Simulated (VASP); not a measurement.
**Moments of LaCrGe3 against U**

How do the moments of LaCrGe3 change with U? The starting structure is a measured crystal structure from the Crystallography Open Database. The reference starts from ferromagnetic moments.

Method: Kohn-Sham DFT with plane waves and PAW; PBEsol, PBEsol+U (Cr d 2 eV), PBEsol+U (Cr d 4 eV) and PBEsol+U (Cr d 6 eV), in VASP 6.6.1.

## (1) The starting structure

The structure is hexagonal, space group P6_3/mmc (No. 194). Conventional cell: a = 6.200 Å, b = 6.200 Å, c = 5.766 Å, α = 90.00°, β = 90.00°, γ = 120.00°. Nearest to La lie 12 Ge at 3.11 to 3.25 Å. Ge has 2 Cr at 2.53 Å and 2 Ge at 2.60 Å and 4 La at 3.11 to 3.25 Å nearest. Nearest to Cr lie 6 Ge at 2.53 Å. Farther neighbours are not listed.

## (2) Run with PBEsol

PBEsol restores the gradient expansion of exchange and is tuned for the cells of solids.

INCAR reads:

```
SYSTEM = LaCrGe3
PREC = Accurate
ENCUT = 400
EDIFF = 1E-06
NELM = 150
ISMEAR = 1
SIGMA = 0.15
LREAL = .FALSE.
ALGO = Normal
GGA = PS
NBANDS = 85
ISPIN = 2
MAGMOM = 0 0 0 0 0 0 0 0 3 3
LMAXMIX = 6
AMIX = 0.2
BMIX = 1E-04
AMIX_MAG = 0.8
BMIX_MAG = 1E-04
LORBIT = 11
LWAVE = .FALSE.
LCHARG = .FALSE.
KPAR = 8
```

POSCAR reads:

```
LaCrGe3
1.0
    6.2004000000      0.0000000000      0.0000000000
   -3.1002000000      5.3697039136      0.0000000000
    0.0000000000      0.0000000000      5.7660000000
La Ge Cr
2 6 2
Direct
    0.6666666667      0.3333333333      0.2500000000
    0.3333333333      0.6666666667      0.7500000000
    0.3866999999      0.1933499999      0.7500000000
    0.1933499999      0.8066500001      0.2500000000
    0.8066500001      0.6133000001      0.7500000000
    0.6133000001      0.8066500001      0.2500000000
    0.8066500001      0.1933499999      0.7500000000
    0.1933499999      0.3866999999      0.2500000000
    0.0000000000      0.0000000000      0.5000000000
    0.0000000000      0.0000000000      0.0000000000
```

KPOINTS reads:

```
Automatic mesh
0
Gamma
6 6 6
0 0 0
```

Potentials, in the order of the species: La, Ge_d and Cr_pv (PBE family, release 64).

Command:

```bash
> mpirun -np 8 vasp_std
```

Output:

```text
[banner, memory and clock lines left out]
running    8 mpi-ranks, on    1 nodes
 distrk:  each k-point on    1 cores,    8 groups
 distr:  one band on    1 cores,    1 groups

 POSCAR found type information on POSCAR LaGeCr
 POSCAR found :  3 types and      10 ions
|                                                                             |
|           W    W    AA    RRRRR   N    N  II  N    N   GGGG   !!!           |
|           W    W   A  A   R    R  NN   N  II  NN   N  G    G  !!!           |
|           W    W  A    A  R    R  N N  N  II  N N  N  G       !!!           |
|           W WW W  AAAAAA  RRRRR   N  N N  II  N  N N  G  GGG   !            |
|           WW  WW  A    A  R   R   N   NN  II  N   NN  G    G                |
|           W    W  A    A  R    R  N    N  II  N    N   GGGG   !!!           |
|                                                                             |
|     For optimal performance we recommend to set                             |
|       NCORE = 2 up to number-of-cores-per-socket                            |
|     NCORE specifies how many cores store one orbital (NPAR=cpu/NCORE).      |
|     This setting can greatly improve the performance of VASP for DFT.       |
|     The default, NCORE=1 might be grossly inefficient on modern             |
|     multi-core architectures or massively parallel machines. Do your        |
|     Unfortunately you need to use the default for GW and RPA                |
|     calculations (for HF NCORE is supported but not extensively tested      |
|     yet).                                                                   |
|                                                                             |

|                                                                             |
|               ----> ADVICE to this user running VASP <----                  |
|                                                                             |
|     You enforced a specific xc type in the INCAR file but a different       |
|     [... a line on the potential file left out ...]
|     I HOPE YOU KNOW WHAT YOU ARE DOING!                                     |
|                                                                             |

 LDA part: xc-table for (Slater+PW92), standard interpolation
 POSCAR, INCAR and KPOINTS ok, starting setup
 FFT: planning ... GRIDC
 FFT: planning ... GRID_SOFT
 FFT: planning ... GRID
 WAVECAR not read
 entering main loop
       N       E                     dE             d eps       ncg     rms          rms(c)
DAV:   1     0.159978003464E+04    0.15998E+04   -0.43923E+04 11014   0.319E+03
DAV:   2     0.384012070841E+03   -0.12158E+04   -0.11215E+04  9544   0.869E+02
DAV:   3    -0.383256494417E+01   -0.38784E+03   -0.36110E+03  9672   0.279E+02
DAV:   4    -0.663389875709E+02   -0.62506E+02   -0.58566E+02 13125   0.107E+02
DAV:   5    -0.710274769369E+02   -0.46885E+01   -0.45994E+01 15600   0.320E+01    0.311E+01
DAV:   6    -0.841906111034E+02   -0.13163E+02   -0.18006E+02 14896   0.365E+01    0.448E+01
DAV:   7    -0.649775322496E+02    0.19213E+02   -0.68540E+01 14323   0.358E+01    0.844E+00
DAV:   8    -0.660393963071E+02   -0.10619E+01   -0.13867E+01 16144   0.107E+01    0.639E+00
DAV:   9    -0.657381449079E+02    0.30125E+00   -0.23867E+00 15400   0.558E+00    0.277E+00
DAV:  10    -0.657700534817E+02   -0.31909E-01   -0.52652E-01 16056   0.257E+00    0.203E+00
DAV:  11    -0.657502650191E+02    0.19788E-01   -0.59679E-02 15627   0.109E+00    0.136E+00
DAV:  12    -0.657364188394E+02    0.13846E-01   -0.10320E-01 14672   0.145E+00    0.372E-01
DAV:  13    -0.657363480555E+02    0.70784E-04   -0.10310E-02 14440   0.585E-01    0.268E-01
DAV:  14    -0.657361772186E+02    0.17084E-03   -0.40559E-03 15336   0.338E-01    0.130E-01
DAV:  15    -0.657362767008E+02   -0.99482E-04   -0.52015E-04 16832   0.109E-01    0.757E-02
DAV:  16    -0.657363701366E+02   -0.93436E-04   -0.37196E-04 14944   0.834E-02    0.351E-02
DAV:  17    -0.657363836410E+02   -0.13504E-04   -0.10871E-04 16320   0.446E-02    0.222E-02
DAV:  18    -0.657363967896E+02   -0.13149E-04   -0.41690E-05 13928   0.222E-02    0.120E-02
DAV:  19    -0.657364030164E+02   -0.62268E-05   -0.27125E-05 13416   0.150E-02    0.839E-03
DAV:  20    -0.657364043401E+02   -0.13237E-05   -0.75715E-06 13112   0.104E-02    0.570E-03
DAV:  21    -0.657364038494E+02    0.49074E-06   -0.10929E-06  8056   0.589E-03
   1 F= -.65736404E+02 E0= -.65734728E+02  d E =-.502903E-02  mag=     2.6614
```

Elapsed: 2.8 min, on 8 MPI ranks of AMD EPYC 7R43, shared host; peak memory 4.7 GiB.

The logs omit lines about the potential files and the build; timing stands in the text.

Parts of OUTCAR (step 2):

```text
ion  position               nearest neighbor table
   1  0.667  0.333  0.250-   6 3.11   8 3.11   4 3.11   4 3.11   6 3.11   8 3.11   5 3.25   5 3.25
                             7 3.25   7 3.25   3 3.25   3 3.25
   2  0.333  0.667  0.750-   3 3.11   5 3.11   7 3.11   7 3.11   3 3.11   5 3.11   8 3.25   8 3.25
                             4 3.25   4 3.25   6 3.25   6 3.25
   3  0.387  0.193  0.750-   9 2.53  10 2.53   5 2.60   7 2.60   2 3.11   2 3.11   1 3.25   1 3.25

  LATTYP: Found a hexagonal cell.
 ALAT       =     6.2004000000
 C/A-ratio  =     0.9299400039

 Subroutine GETGRP returns: Found 24 space group operations
 (whereof 12 operations were pure point group operations)

The static configuration has the point symmetry D_3d.
 The point group associated with its full space group is D_6h.

 Found     28 irreducible k-points:

   k-points           NKPTS =     28   k-points in BZ     NKDIM =     28   number of bands    NBANDS=     85

   dimension x,y,z NGX =    40 NGY =   40 NGZ =   40
   dimension x,y,z NGXF=    80 NGYF=   80 NGZF=   80

   ENCUT  =  400.0 eV  29.40 Ry    5.42 a.u.  10.11 10.11  9.40*2*pi/ulx,y,z

   NELECT =     130.0000    total number of electrons

 k-points in reciprocal lattice and weights: Automatic mesh
   0.00000000  0.00000000  0.00000000       0.005
   0.16666667  0.00000000  0.00000000       0.028
   0.33333333  0.00000000  0.00000000       0.028
   0.50000000  0.00000000  0.00000000       0.014
   0.16666667  0.16666667  0.00000000       0.028
   0.33333333  0.16666667  0.00000000       0.056
   0.33333333  0.33333333  0.00000000       0.009
   0.00000000  0.00000000  0.16666667       0.009
   0.16666667  0.00000000  0.16666667       0.056
[...]
0.33333333  0.16666667  0.50000000       0.056
   0.33333333  0.33333333  0.50000000       0.009

 average (electrostatic) potential at core
       1 -95.4307       2 -95.4307       3 -70.4258       4 -70.4258       5 -70.4258
       6 -70.4258       7 -70.4258       8 -70.4258       9 -67.7898      10 -67.7898

 E-fermi :   8.5066

 spin component 1
 k-point     1 :       0.0000    0.0000    0.0000
  band No.  band energies     occupation
    ...
     62       6.7358      1.00000
     63       7.4661      1.00000
     64       7.4661      1.00000
     65       7.9397      1.00000
     66       7.9397      1.00000
     67       8.7345     -0.02678
     68       8.7345     -0.02678
     69       8.7383     -0.02562
     70       9.2431     -0.00000
     71       9.5645     -0.00000
    ...

 k-point     2 :       0.1667    0.0000    0.0000
  band No.  band energies     occupation
    ...
     62       6.9273      1.00000
     63       7.2047      1.00000
     64       7.5623      1.00000
     65       7.9280      1.00000
     66       7.9428      1.00000
     67       8.8920     -0.00084
     68       8.9936     -0.00002
     69       8.9973     -0.00002
     70       9.1288     -0.00000
     71       9.3068     -0.00000
    ...

 k-point     3 :       0.3333    0.0000    0.0000
  band No.  band energies     occupation
    ...
     62       6.8402      1.00000
     63       7.0000      1.00000
     64       7.7001      1.00000
     65       7.9272      1.00000
     66       7.9449      1.00000
     67       9.0405     -0.00000
     68       9.1333     -0.00000
     69       9.2556     -0.00000
     70       9.3940     -0.00000
     71       9.6221     -0.00000
    ...

 k-point     4 :       0.5000    0.0000    0.0000
  band No.  band energies     occupation
    ...
     62       6.7857      1.00000
     63       7.1529      1.00000
     64       7.4851      1.00000
     65       7.9331      1.00000
     66       7.9451      1.00000
     67       9.0479     -0.00000
     68       9.2320     -0.00000
     69       9.4962     -0.00000
     70       9.6026     -0.00000
     71       9.6311     -0.00000
    ...

 k-point     5 :       0.1667    0.1667    0.0000
  band No.  band energies     occupation
    ...
     62       6.6969      1.00000
     63       7.0201      1.00000
     64       7.7034      1.00000
     65       7.9242      1.00000
     66       7.9468      1.00000
     67       8.8988     -0.00068
     68       9.0343     -0.00000
     69       9.2004     -0.00000
     70       9.2981     -0.00000
     71       9.4974     -0.00000
    ...

 k-point     6 :       0.3333    0.1667    0.0000
  band No.  band energies     occupation
    ...
     62       6.6602      1.00000
     63       7.2032      1.00000
     64       7.7078      1.00000
     65       7.9345      1.00000
     66       7.9474      1.00000
     67       8.8428     -0.00339
     68       9.0306     -0.00000
     69       9.2713     -0.00000
     70       9.5462     -0.00000
     71       9.6099     -0.00000
    ...

  Total       -5.4806880     -5.4806880     -5.5284256     -0.0000000     -0.0000000      0.0000000
  in kB      -45.7405072    -45.7405072    -46.1389138     -0.0000000     -0.0000000      0.0000000
  external PRESSURE =     -45.8733094 kB  Pullay stress =       0.0000000 kB

  energy-cutoff  :      400.00
  volume of cell :      191.98
      direct lattice vectors                 reciprocal lattice vectors
     6.200400000  0.000000000  0.000000000     0.161279917  0.093115004  0.000000000
    -3.100200000  5.369703914  0.000000000     0.000000000  0.186230007  0.000000000
     0.000000000  0.000000000  5.766000000     0.000000000  0.000000000  0.173430454

 POSITION                                       TOTAL-FORCE (eV/Angst)
 -----------------------------------------------------------------------------------
      3.10020      1.78990      1.44150        -0.000000      0.000000     -0.000000
     -0.00000      3.57980      4.32450        -0.000000      0.000000      0.000000
      1.79827      1.03823      4.32450        -0.318416     -0.183838     -0.000000
     -1.30193      4.33147      1.44150        -0.318416      0.183838     -0.000000
      3.10020      3.29324      4.32450        -0.000000      0.367675     -0.000000
      1.30193      4.33147      1.44150         0.318416      0.183838     -0.000000
      4.40213      1.03823      4.32450         0.318416     -0.183838      0.000000
     -0.00000      2.07646      1.44150         0.000000     -0.367675      0.000000
      0.00000      0.00000      2.88300        -0.000000      0.000000     -0.000000
      0.00000      0.00000      0.00000        -0.000000      0.000000     -0.000000
 -----------------------------------------------------------------------------------
    total drift:                               -0.000000      0.000000      0.000000

  FREE ENERGIE OF THE ION-ELECTRON SYSTEM (eV)
  ---------------------------------------------------
  free  energy   TOTEN  =       -65.7364038494 eV

  energy  without entropy=      -65.7313748166  energy(sigma->0) =      -65.73472751

 total charge
# of ion       s       p       d       f       tot
--------------------------------------------------
    1        2.023   5.617   0.770   0.193   8.602
    2        2.023   5.617   0.770   0.193   8.602
    3        1.145   1.223  10.030   0.000  12.398
    4        1.145   1.223  10.030   0.000  12.398
    5        1.145   1.223  10.030   0.000  12.398
    6        1.145   1.223  10.030   0.000  12.398
    7        1.145   1.223  10.030   0.000  12.398
    8        1.145   1.223  10.030   0.000  12.398
    9        0.272   6.261   4.253   0.000  10.786
   10        0.272   6.261   4.253   0.000  10.786
--------------------------------------------------
tot         11.459  31.090  70.228   0.385 113.163

 magnetization (x)
# of ion       s       p       d       f       tot
--------------------------------------------------
    1       -0.004  -0.004  -0.041  -0.018  -0.066
    2       -0.004  -0.004  -0.041  -0.018  -0.066
    3       -0.010  -0.038   0.004   0.000  -0.045
    4       -0.010  -0.038   0.004   0.000  -0.045
    5       -0.010  -0.038   0.004   0.000  -0.045
    6       -0.010  -0.038   0.004   0.000  -0.045
    7       -0.010  -0.038   0.004   0.000  -0.045
    8       -0.010  -0.038   0.004   0.000  -0.045
    9        0.009   0.015   1.557   0.000   1.581
   10        0.009   0.015   1.557   0.000   1.581
--------------------------------------------------
tot         -0.049  -0.207   3.054  -0.036   2.762

[... 6 further parts left out ...]
```

The PAW data sets were made with PBE, which is usual practice but a small mismatch for other functionals. At this level the cell is under a tension of 4.6 GPa, so at these settings it is away from equilibrium.

PBEsol: the moments inside the Cr spheres have a mean size of 1.58 μB, and the cell carries 2.66 μB, with no gap.

## (3) Run with PBEsol+U (Cr d 2 eV)

The U is chosen by hand, not computed for this crystal, and pushes the named shell towards whole occupations. Against step 2 the input has LDAU = .TRUE., LDAUTYPE = 2, LDAUL = -1 -1 2, LDAUU = 0 0 2, LDAUJ = 0 0 0, LDAUPRINT = 1 and LASPH = .TRUE..

INCAR: that of step 2 with these lines changed.

```diff
@@ -13,2 +13,9 @@
 MAGMOM = 0 0 0 0 0 0 0 0 3 3
+LDAU = .TRUE.
+LDAUTYPE = 2
+LDAUL = -1 -1 2
+LDAUU = 0 0 2
+LDAUJ = 0 0 0
+LDAUPRINT = 1
+LASPH = .TRUE.
 LMAXMIX = 6
```

POSCAR is that of step 2.

KPOINTS is that of step 2.

Command:

```bash
> mpirun -np 8 vasp_std
```

Output:

```text
[banner, memory and clock lines left out]
running    8 mpi-ranks, on    1 nodes
[...]
[... a notice as in an earlier step ...]

 [... a notice as in an earlier step ...]

 LDA part: xc-table for (Slater+PW92), standard interpolation
 POSCAR, INCAR and KPOINTS ok, starting setup
[...]
entering main loop
       N       E                     dE             d eps       ncg     rms          rms(c)
DAV:   1     0.160266468912E+04    0.16027E+04   -0.43941E+04 11027   0.319E+03
DAV:   2     0.387601690155E+03   -0.12151E+04   -0.11211E+04  9544   0.868E+02
DAV:   3     0.245561475502E+00   -0.38736E+03   -0.36053E+03  9664   0.279E+02
DAV:   4    -0.622560687821E+02   -0.62502E+02   -0.58533E+02 13115   0.107E+02
[...]
DAV:  30    -0.618979195342E+02    0.54437E-05   -0.19351E-04 11144   0.341E-02    0.180E-02
DAV:  31    -0.618979298280E+02   -0.10294E-04   -0.29575E-05 11184   0.195E-02    0.579E-03
DAV:  32    -0.618979291128E+02    0.71521E-06   -0.18582E-06  8552   0.675E-03
   1 F= -.61897929E+02 E0= -.61898659E+02  d E =0.218935E-02  mag=     4.4807
```

The job ended after 4.8 min (8 MPI ranks; peak memory 4.9 GiB).

Parts of OUTCAR (step 3):

```text
  Total       -2.2126421     -2.2126421      1.7701178      0.0000000      0.0000000      0.0000000
  in kB      -18.4661804    -18.4661804     14.7729787      0.0000000      0.0000000      0.0000000
  external PRESSURE =      -7.3864607 kB  Pullay stress =       0.0000000 kB

 POSITION                                       TOTAL-FORCE (eV/Angst)
 -----------------------------------------------------------------------------------
      3.10020      1.78990      1.44150         0.000000     -0.000000      0.000000
     -0.00000      3.57980      4.32450         0.000000     -0.000000      0.000000
      1.79827      1.03823      4.32450         0.164238      0.094823     -0.000000
     -1.30193      4.33147      1.44150         0.164238     -0.094823     -0.000000
      3.10020      3.29324      4.32450         0.000000     -0.189646      0.000000
      1.30193      4.33147      1.44150        -0.164238     -0.094823      0.000000
      4.40213      1.03823      4.32450        -0.164238      0.094823      0.000000
     -0.00000      2.07646      1.44150         0.000000      0.189646     -0.000000
      0.00000      0.00000      2.88300         0.000000     -0.000000      0.000000
      0.00000      0.00000      0.00000         0.000000     -0.000000      0.000000
 -----------------------------------------------------------------------------------
    total drift:                               -0.000000      0.000000      0.000000

  FREE ENERGIE OF THE ION-ELECTRON SYSTEM (eV)
  ---------------------------------------------------
  free  energy   TOTEN  =       -61.8979291128 eV

  energy  without entropy=      -61.9001184584  energy(sigma->0) =      -61.89865889

 magnetization (x)
# of ion       s       p       d       f       tot
--------------------------------------------------
    1       -0.007  -0.007  -0.067  -0.038  -0.119
    2       -0.007  -0.007  -0.067  -0.038  -0.119
    3       -0.019  -0.083   0.006   0.000  -0.096
    4       -0.019  -0.083   0.006   0.000  -0.096
    5       -0.019  -0.083   0.006   0.000  -0.096
    6       -0.019  -0.083   0.006   0.000  -0.096
    7       -0.019  -0.083   0.006   0.000  -0.096
    8       -0.019  -0.083   0.006   0.000  -0.096
    9        0.013   0.026   2.749   0.000   2.789
   10        0.013   0.026   2.749   0.000   2.789
--------------------------------------------------
tot         -0.102  -0.458   5.399  -0.076   4.763

[... 2 parts as in an earlier step ...]

[... 1 further part left out ...]
[key lines of the parts left out:]
E-fermi :   8.4559
```

PBEsol+U (Cr d 2 eV): the moments inside the Cr spheres have a mean size of 2.79 μB, and the cell carries 4.48 μB, with no gap.

(Part 1 of 2 ends here.)

[Lines on the potential files, build, host, timing and source positions are cut from VASP's logs without a mark.]

[Logs are printed without paths, hosts, clocks, repeated set-up lines and the standing remarks that a program may print on its own settings, such as how far it seeks lower states.]

[Hosts, paths, dates, database ids (printed as entryN), source tags and the programs' standing remarks are cut or masked in the printed files.]
